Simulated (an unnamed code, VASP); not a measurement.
# Cross-check of SnSO4 between VASP and the unnamed code

Wanted: the spread between two codes on one cell, functional and k mesh. Of the first pair: The structure shown is frame 100 of the unnamed code's trajectory.

Program: the unnamed code. Level of theory: plane waves, with VASP 6.6.1 beside it; revPBE. Results are calculated unless marked as measured.

## Step 1: The structure

The cell holds 96 atoms: 16 Sn, 16 S and 64 O. Cell: a = 8.799 Å, b = 10.638 Å, c = 14.230 Å, α = 90.0°, β = 90.0°, γ = 90.0°. It derives from SnSO4 (Pnma (measured, COD)), repeated 1×2×2. As first built, before any earlier steps moved the atoms or strained the cell (in the runner's words): Pnma (measured, COD) SnSO4 (cell 8.799, 5.319, 7.115, 90, 90, 90), 1 x 2 x 2 conventional cells; every coordinate displaced by a Gaussian of 0.02 A.

## Step 2: unnamed code: dynamics, revPBE

The unnamed code runs on its PAW soft_1 files.

One frame of this run of dynamics is then solved in both programs, so the motion causes no difference.

input.yaml

```yaml
crystal:
  lattice:
    - [8.799, 0.0, 0.0]
    - [0.0, 10.638, 0.0]
    - [0.0, 0.0, 14.23]
  atoms:
    - { symbol: Sn, position: [0.20790445185398373, 0.12512981360457132, 0.11013802972828465] }
    - { symbol: Sn, position: [0.29312103861585337, 0.3761767151852106, 0.3610922686335665] }
    - { symbol: Sn, position: [0.7931772917647314, 0.37192721250617705, 0.3902056114495888] }
    - { symbol: Sn, position: [0.7075461899148747, 0.12425187628628558, 0.14225762838532555] }
    - { symbol: S, position: [0.06546540352574956, 0.12305283663899617, 0.35047319810166927] }
    - { symbol: S, position: [0.43274680475829386, 0.3738432866093688, 0.09659508026351209] }
    - { symbol: S, position: [0.9304648880853654, 0.37602773378690585, 0.15301914158628227] }
    - { symbol: S, position: [0.5690145488805366, 0.12142983195458107, 0.4015033123263409] }
    - { symbol: O, position: [0.9152530244862084, 0.12195002643801552, 0.29801620980540633] }
    - { symbol: O, position: [0.582663974664446, 0.3750454956726396, 0.04692798056719104] }
    - { symbol: O, position: [0.07947285945585468, 0.37535661662542325, 0.20111071709290654] }
    - { symbol: O, position: [0.41432444818688346, 0.12342584788324908, 0.45179539689107556] }
    - { symbol: O, position: [0.19168426799531998, 0.1251557201755153, 0.2765753342744736] }
    - { symbol: O, position: [0.3081609979498538, 0.37471899786305946, 0.025789733863797924] }
    - { symbol: O, position: [0.8051305416705477, 0.37356997621966115, 0.222557697954251] }
    - { symbol: O, position: [0.6918075954910909, 0.12542894892646456, 0.47510292265487303] }
    - { symbol: O, position: [0.0880165040144393, 0.008170473815297648, 0.40922745940886784] }
    - { symbol: O, position: [0.4162687487774493, 0.4905286558962681, 0.16082583833673042] }
    - { symbol: O, position: [0.9122170979133993, 0.25939243283655183, 0.09132023865905319] }
    - { symbol: O, position: [0.5867005331342331, 0.23775157834157368, 0.34172054251554723] }
    - { symbol: O, position: [0.9105391984852667, 0.4886021288807311, 0.09223131724256459] }
    - { symbol: O, position: [0.5901290440367183, 0.012126284777000614, 0.3411052671427356] }
    - { symbol: O, position: [0.0887308824978896, 0.23804234907847396, 0.41067011013704097] }
    - { symbol: O, position: [0.4130683056556789, 0.25993840032772364, 0.15907333163100162] }
    - { symbol: Sn, position: [0.21071173145517788, 0.12342987352348873, 0.6106050492925109] }
    - { symbol: Sn, position: [0.2914613002316289, 0.37426304982898495, 0.8608513985394416] }
    - { symbol: Sn, position: [0.7937961210609118, 0.37508310261249345, 0.8874421953256076] }
    - { symbol: Sn, position: [0.7095544797221309, 0.12075612027128134, 0.6406809091136705] }
    - { symbol: S, position: [0.06936935261098764, 0.12633756908946966, 0.8490853990301501] }
    - { symbol: S, position: [0.4314075442276422, 0.3723164523991129, 0.5997903743481705] }
[... 60 atom lines left out ...]
    - { symbol: O, position: [0.9176230331383463, 0.7588578606911641, 0.5905743936193985] }
    - { symbol: O, position: [0.5861090698835204, 0.7389840721948785, 0.8418522289438468] }
    - { symbol: O, position: [0.9110920841754337, 0.9875452296268322, 0.5909989627417561] }
    - { symbol: O, position: [0.5870470993060415, 0.5109970249930665, 0.8417964914364494] }
    - { symbol: O, position: [0.08833738933054566, 0.7412641757217995, 0.9079526084379173] }
    - { symbol: O, position: [0.41009430438429473, 0.7646789438673174, 0.6606414391467298] }
basis:
  ecutwfc: 420.0
kpoints:
  mp_grid:
    grid: [1, 1, 1]
hamiltonian:
  xc: revpbe
  pseudopotentials:
    kind: paw
    xc_functional: pbe
    paw:
      folder: "./paw"
scf:
  occupations:
    method: fixed
md:
  timestep: 1.0
  n_steps: 300
  ensemble: nve
  temperature: 400.0
  initial_velocities: maxwell_boltzmann
  seed: 424
```

Run with:

```console
$ python md.py
```

This run, without the script's others, took 30 min on 4 threads of Intel Xeon Platinum 8488C (Sapphire Rapids), shared host.

## Step 3: VASP: single point, revPBE, pair 1

The same cell, functional and mesh now go to VASP, with its own data sets.

Lines of VASP's logs that name or quote its potential files are left out.

INCAR

```
SYSTEM = SnSO4
PREC = Accurate
ENCUT = 520
EDIFF = 1E-06
NELM = 120
ISMEAR = 0
SIGMA = 0.01
LREAL = Auto
ALGO = Normal
GGA = RE
NBANDS = 424
LORBIT = 11
LWAVE = .FALSE.
LCHARG = .FALSE.
ISIF = 2
LASPH = .TRUE.
GGA_COMPAT = .FALSE.
EFERMI = MIDGAP
NCORE = 2
```

POSCAR

```
SnSO4
1.0
    8.7990000000      0.0000000000      0.0000000000
    0.0000000000     10.6380000000      0.0000000000
    0.0000000000      0.0000000000     14.2300000000
Sn S O
16 16 64
Direct
    0.2173201500      0.1393119007      0.0969641602
    0.2999431754      0.3811430720      0.3582361209
    0.8149676100      0.3515134424      0.3958186929
    0.7119672690      0.1378266591      0.1495713282
    0.2237981589      0.1196935514      0.5942445538
    0.2904989203      0.3746568904      0.8611595221
    0.7957154222      0.3627561572      0.8751862263
    0.7254915331      0.1315472833      0.6429234013
    0.2284123196      0.6511468321      0.1163457484
    0.2673712922      0.8718462117      0.3669992973
    0.7818502103      0.8759917278      0.3948348559
    0.7057961132      0.6004794134      0.1399578356
    0.1968746448      0.6262643354      0.6131271961
    0.2788157745      0.8655856364      0.8578917779
    0.7809751108      0.8802124459      0.8942515812
    0.7063757245      0.6150686219      0.6403302881
    0.0743152631      0.1196653506      0.3358046381
    0.4312535515      0.3776367738      0.1047505271
    0.9418002046      0.3721376199      0.1547926915
    0.5711899079      0.1118631322      0.4103162333
    0.0700420502      0.1317352886      0.8523190443
    0.4215024435      0.3700037601      0.5913070977
    0.9246732583      0.3829103215      0.6539985945
    0.5509262416      0.1272607633      0.9074982431
    0.0685646096      0.6232468509      0.3358889670
    0.4466984885      0.8819044933      0.0843148278
    0.9257870213      0.8750141004      0.1631061138
    0.5847823616      0.6191389359      0.4126563598
    0.0579384021      0.6314250799      0.8367463106
    0.4157063303      0.8654070314      0.5940688686
[... 60 atom lines left out ...]
    0.8945675645      0.7615811243      0.6107730148
    0.5925559723      0.7431378079      0.8437947997
    0.9288441868      0.9955912766      0.5992340126
    0.6004318673      0.5167606693      0.8386647927
    0.0826571201      0.7427993984      0.9035347857
    0.3998408910      0.7552923482      0.6563949403
```

KPOINTS

```
Automatic mesh
0
Gamma
1 1 1
0 0 0
```

Potentials, in the order of the species: Sn_d, S and O (PBE family, release 64).

Run with:

```console
$ mpirun -np 8 vasp_gam
```

The program printed:

```text
[banner, memory and clock lines left out]
running    8 mpi-ranks, on    1 nodes
[...]
|                                                                             |
|               ----> ADVICE to this user running VASP <----                  |
|                                                                             |
|     You enforced a specific xc type in the INCAR file but a different       |
|     [... a line on the potential file left out ...]
|     I HOPE YOU KNOW WHAT YOU ARE DOING!                                     |
|                                                                             |

 LDA part: xc-table for (Slater+PW92), standard interpolation
 POSCAR, INCAR and KPOINTS ok, starting setup
[...]
entering main loop
       N       E                     dE             d eps       ncg     rms          rms(c)
DAV:   1     0.185208753577E+05    0.18521E+05   -0.29026E+05   848   0.236E+03
DAV:   2     0.343756454732E+04   -0.15083E+05   -0.14527E+05   984   0.747E+02
DAV:   3    -0.178540035726E+03   -0.36161E+04   -0.34169E+04   984   0.319E+02
DAV:   4    -0.605639992370E+03   -0.42710E+03   -0.41678E+03   992   0.115E+02
[...]
DAV:  17    -0.541421528616E+03   -0.12855E-05   -0.35138E-06   768   0.840E-03    0.129E-02
DAV:  18    -0.541421530074E+03   -0.14575E-05   -0.57327E-06   816   0.721E-03    0.788E-03
DAV:  19    -0.541421530065E+03    0.84983E-08   -0.16763E-06   592   0.454E-03
   1 F= -.54142153E+03 E0= -.54142153E+03  d E =0.000000E+00
```

Parts of OUTCAR (step 3):

```text
  Total       40.0748146     34.9398472     36.7963564      0.6026067     -6.4650159     -2.0689202
  in kB       48.2040913     42.0274829     44.2605897      0.7248470     -7.7764606     -2.4886058
  external PRESSURE =      44.8307213 kB  Pullay stress =       0.0000000 kB

 POSITION                                       TOTAL-FORCE (eV/Angst)
 -----------------------------------------------------------------------------------
      1.91220      1.48200      1.37980        -0.216789     -0.272301      0.593501
      2.63920      4.05460      5.09770         0.135613      0.031026     -0.260997
      7.17090      3.73940      5.63250        -0.281691     -0.029542     -0.064931
      6.26460      1.46620      2.12840         0.286683     -0.453845     -0.744942
      1.96920      1.27330      8.45610        -0.117899     -0.240366      0.111249
      2.55610      3.98560     12.25430         0.179209      0.711766     -0.257663
      7.00150      3.85900     12.45390        -0.231410      0.143161      1.851996
      6.38360      1.39940      9.14880        -0.265179     -0.485030      0.060065
[...]
3.65940      1.11350      6.43710         0.790158      0.055309      0.028152
      1.70300      1.09990      3.70250        -1.010911     -0.052374      0.798255
      2.89980      3.91560      0.35270        -1.561891     -0.053683     -1.229777
      7.44430      4.00280      3.42540        -1.441082      0.089342     -0.051206
      6.15680      1.12250      6.85710        -0.405491      0.381946     -0.401957
[...]
-----------------------------------------------------------------------------------
    total drift:                                0.040719      0.058721      0.017053

  FREE ENERGIE OF THE ION-ELECTRON SYSTEM (eV)
  ---------------------------------------------------
  free  energy   TOTEN  =      -541.4215300650 eV

  energy  without entropy=     -541.4215300650  energy(sigma->0) =     -541.42153007

[... 3 further parts left out ...]
[key lines of the parts left out:]
E-fermi :   5.3164
```

The run ends at a pressure of 4.48 GPa, with forces up to 4.8 eV/Å.

## Step 4: Side by side

Known differences besides the potentials themselves: fixed occupations in the unnamed code, narrow Gaussian smearing in VASP; the cutoff is 420 eV in the unnamed code and 520 eV in VASP (PREC = Accurate, projectors in real space); the unnamed code makes its cores anew for this functional, VASP keeps those of its PBE data sets. Total energies have different zeros and are not compared.

Forces on 10 of the 96 atoms, those with the largest forces and the largest differences (eV/Å; atoms numbered as in POSCAR):

| atom | unnamed code x, y, z | VASP x, y, z |
| --- | --- | --- |
| S22 | -1.415, 3.236, 0.020 | -1.267, 2.987, 0.076 |
| S23 | 0.640, -3.917, 1.934 | 0.669, -3.698, 1.783 |
| S24 | 4.729, 0.821, 1.327 | 4.528, 0.758, 1.286 |
| S26 | -1.509, -0.686, 3.360 | -1.237, -0.561, 3.094 |
| S31 | 0.263, -0.773, -3.366 | 0.388, -0.697, -3.197 |
| S32 | -0.979, -2.896, -1.265 | -0.953, -2.820, -1.196 |
| O38 | -1.848, -0.088, -1.576 | -1.562, -0.054, -1.230 |
| O64 | -0.028, -2.039, 1.985 | 0.083, -1.723, 1.682 |
| O66 | 2.801, 0.084, -1.515 | 2.285, 0.031, -1.246 |
| O76 | -0.900, -2.677, 1.717 | -0.933, -2.746, 1.742 |

The forces differ by 139 meV/Å r.m.s., which is 14.5 % of the r.m.s. force of 0.957 eV/Å (both taken over all components).

## Step 5: unnamed code: dynamics, revPBE

One frame of this run of dynamics is then solved in both programs, so the motion causes no difference.

The structure compared here is frame 200 of the unnamed code's trajectory.

This is the run of step 2 again, met here at its other cell.

## Step 6: VASP: single point, revPBE, pair 2

The same cell, functional and mesh now go to VASP, with its own data sets.

INCAR is that of step 3.

POSCAR

```
SnSO4
1.0
    8.7990000000      0.0000000000      0.0000000000
    0.0000000000     10.6380000000      0.0000000000
    0.0000000000      0.0000000000     14.2300000000
Sn S O
16 16 64
Direct
    0.2193999318      0.1464937018      0.0922136332
    0.3131492215      0.4006298176      0.3497962052
    0.8141152404      0.3459202858      0.3919676739
    0.7322763950      0.1280879865      0.1516092762
    0.2180702353      0.1225982328      0.5900070274
    0.3020570519      0.3959014852      0.8530780042
    0.7931355836      0.3610547095      0.8935769501
    0.7232071826      0.1311524723      0.6487842586
    0.2121036481      0.6730588456      0.1100702741
    0.2762473008      0.8640063922      0.3604848911
    0.7729401068      0.8522936642      0.4000773015
    0.7159222639      0.5931378079      0.1473225580
    0.1933060575      0.6242714796      0.6117076599
    0.2617570178      0.8684621169      0.8489739986
    0.7716785998      0.8764523407      0.9066619817
    0.6919990908      0.6252021057      0.6509416725
    0.0683486760      0.1216864072      0.3424525650
    0.4468007728      0.3889358902      0.0935910049
    0.9528696443      0.3779281820      0.1593394238
    0.5665416525      0.1198063546      0.4168517217
    0.0599613592      0.1317070878      0.8332044975
    0.4256051824      0.3696841512      0.5929655657
    0.9349244232      0.3781537883      0.6491426564
    0.5474372088      0.1366892273      0.9109205903
    0.0684964200      0.6177852980      0.3499648630
    0.4286737129      0.8917653694      0.0912579058
    0.9287419025      0.8678322993      0.1515881940
    0.5784520968      0.5999059974      0.3982080112
    0.0654733492      0.6192329385      0.8484539705
    0.4261166042      0.8698533559      0.5924244554
[... 60 atom lines left out ...]
    0.8915217638      0.7548787366      0.6015319747
    0.5921013752      0.7400263207      0.8475685172
    0.9101943403      0.9907877421      0.6093323963
    0.5875554040      0.5079244219      0.8340618412
    0.0897715650      0.7354859936      0.9126352776
    0.3994544835      0.7544839255      0.6504146170
```

KPOINTS is that of step 3.

Run with:

```console
$ mpirun -np 8 vasp_gam
```

The program printed:

```text
[banner, memory and clock lines left out]
running    8 mpi-ranks, on    1 nodes
[...]
[... a notice as in an earlier step ...]

 LDA part: xc-table for (Slater+PW92), standard interpolation
 POSCAR, INCAR and KPOINTS ok, starting setup
[...]
entering main loop
       N       E                     dE             d eps       ncg     rms          rms(c)
DAV:   1     0.183950137083E+05    0.18395E+05   -0.29046E+05   848   0.237E+03
DAV:   2     0.344041447842E+04   -0.14955E+05   -0.14392E+05   976   0.749E+02
DAV:   3    -0.177981727746E+03   -0.36184E+04   -0.34070E+04   976   0.318E+02
DAV:   4    -0.607913181714E+03   -0.42993E+03   -0.42114E+03  1000   0.116E+02
[...]
DAV:  14    -0.541066277528E+03   -0.35247E-03   -0.49207E-04   992   0.446E-02    0.549E-02
DAV:  15    -0.541066297543E+03   -0.20015E-04   -0.60925E-05  1096   0.190E-02    0.280E-02
DAV:  16    -0.541066297263E+03    0.28033E-06   -0.96881E-06   976   0.651E-03
   1 F= -.54106630E+03 E0= -.54106630E+03  d E =0.000000E+00
```

OUTCAR, selected parts (step 6):

```text
  Total       21.0030287     31.8307019     25.7582217      0.0160104    -10.4303804      0.9472319
  in kB       25.2635457     38.2876396     30.9833416      0.0192582    -12.5462092      1.1393803
  external PRESSURE =      31.5115090 kB  Pullay stress =       0.0000000 kB

 POSITION                                       TOTAL-FORCE (eV/Angst)
 -----------------------------------------------------------------------------------
      1.93050      1.55840      1.31220        -0.123430      0.272480      0.629379
      2.75540      4.26190      4.97760        -0.252852     -0.659977      0.014779
      7.16340      3.67990      5.57770        -0.055701     -0.190379      0.033479
      6.44330      1.36260      2.15740        -0.198788      0.043316     -0.225522
      1.91880      1.30420      8.39580        -0.256811     -0.057800      0.236437
      2.65780      4.21160     12.13930        -0.144684      0.057583     -0.002675
      6.97880      3.84090     12.71560         0.428091      0.235535     -0.186548
      6.36350      1.39520      9.23220        -0.070219      0.218448     -0.087050
      1.86630      7.16000      1.56630        -0.162557     -0.953666     -0.437707
      2.43070      9.19130      5.12970        -0.044550      0.308207      0.064862
      6.80110      9.06670      5.69310        -0.341896      0.083603     -0.366858
[...]
3.67410      1.31790      6.49490        -1.828968      0.539561      1.472519
      1.61080      1.14340      3.71560        -1.258778      0.331729      1.367165
[...]
-----------------------------------------------------------------------------------
    total drift:                               -0.010582      0.000095     -0.000706

  FREE ENERGIE OF THE ION-ELECTRON SYSTEM (eV)
  ---------------------------------------------------
  free  energy   TOTEN  =      -541.0662972631 eV

  energy  without entropy=     -541.0662972631  energy(sigma->0) =     -541.06629726

[... 2 parts as in an earlier step ...]

[... 1 further part left out ...]
[key lines of the parts left out:]
E-fermi :   5.2723
```

The run ends at a pressure of 3.15 GPa, with forces up to 5.9 eV/Å.

## Step 7: Comparison

Forces on 10 of the 96 atoms, those with the largest forces and the largest differences (eV/Å; atoms numbered as in POSCAR):

| atom | unnamed code x, y, z | VASP x, y, z |
| --- | --- | --- |
| S18 | 0.481, 1.879, 3.214 | 0.387, 1.776, 3.160 |
| S20 | 2.961, -0.131, -1.900 | 2.610, -0.177, -1.801 |
| S22 | 1.473, 4.123, 0.062 | 1.366, 3.900, 0.149 |
| S24 | 4.464, -3.876, 1.882 | 4.249, -3.686, 1.863 |
| S27 | -3.002, 1.285, -0.990 | -2.762, 1.195, -0.900 |
| S28 | 3.037, 2.918, -3.481 | 2.823, 2.816, -3.298 |
| S31 | 2.427, -2.441, -2.027 | 2.294, -2.333, -1.946 |
| O36 | -2.312, 0.558, 1.669 | -1.829, 0.540, 1.473 |
| O67 | 2.618, 0.116, 1.576 | 2.153, 0.195, 1.458 |
| O68 | -2.262, -0.430, 1.338 | -1.790, -0.334, 1.196 |

The forces differ by 134 meV/Å r.m.s., which is 13.4 % of the r.m.s. force of 0.997 eV/Å (both taken over all components).

## Step 8: unnamed code: dynamics, revPBE

One frame of this run of dynamics is then solved in both programs, so the motion causes no difference.

The structure compared here is frame 300 of the unnamed code's trajectory.

This is the run of step 2 again, met here at its other cell.

[end of part 1 of 2]

[Lines on the potential files, build, host, timing and source positions are cut from VASP's logs without a mark.]

[Logs are printed without paths, hosts, clocks, repeated set-up lines and the standing remarks that a program may print on its own settings, such as how far it seeks lower states.]

[Hosts, paths, dates, database ids (printed as entryN), source tags and the programs' standing remarks are cut or masked in the printed files.]

[VASP runs that did not converge can be left out without a line of their own.]
